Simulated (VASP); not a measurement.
# GaIr: equation of state with PBE

GaIr:

```xyz
2
Lattice="3.0040 0.0000 0.0000 0.0000 3.0040 0.0000 0.0000 0.0000 3.0040" Properties=species:S:1:pos:R:3 pbc="T T T"
Ir    1.5020    1.5020    1.5020
Ga    0.0000    0.0000    0.0000
```

- Program: VASP 6.6.1
- Task: equation of state
- Functional: PBE
- Potentials or basis: VASP PAW PBE potentials, release 64 (Ir, Ga_d)
- Cutoff: 520 eV
- k mesh: 9 × 9 × 9
- Occupations: fermi-dirac, width 0.05 eV
- Spin: no spin polarisation

```
Equilibrium volume : 14.32 Å³/atom (rough: see the caveat)
Bulk modulus       : 216 GPa (rough)
```

Energy against volume, from the lowest point:
```
volume (Å³/atom)  energy (meV/atom)
          12.741             147.91
          13.012              97.23
          13.283              58.57
          13.554              30.61
          13.825              12.20
          14.096               2.31
          14.367               0.00
```

All runs of the series together: 66 s on 1 thread of AMD EPYC 9R45 (Zen 5), on a shared host.

Caveat: the minimum lies near or beyond the end of the volumes run. The run has no spin-orbit coupling, so splittings on Ir are missing.
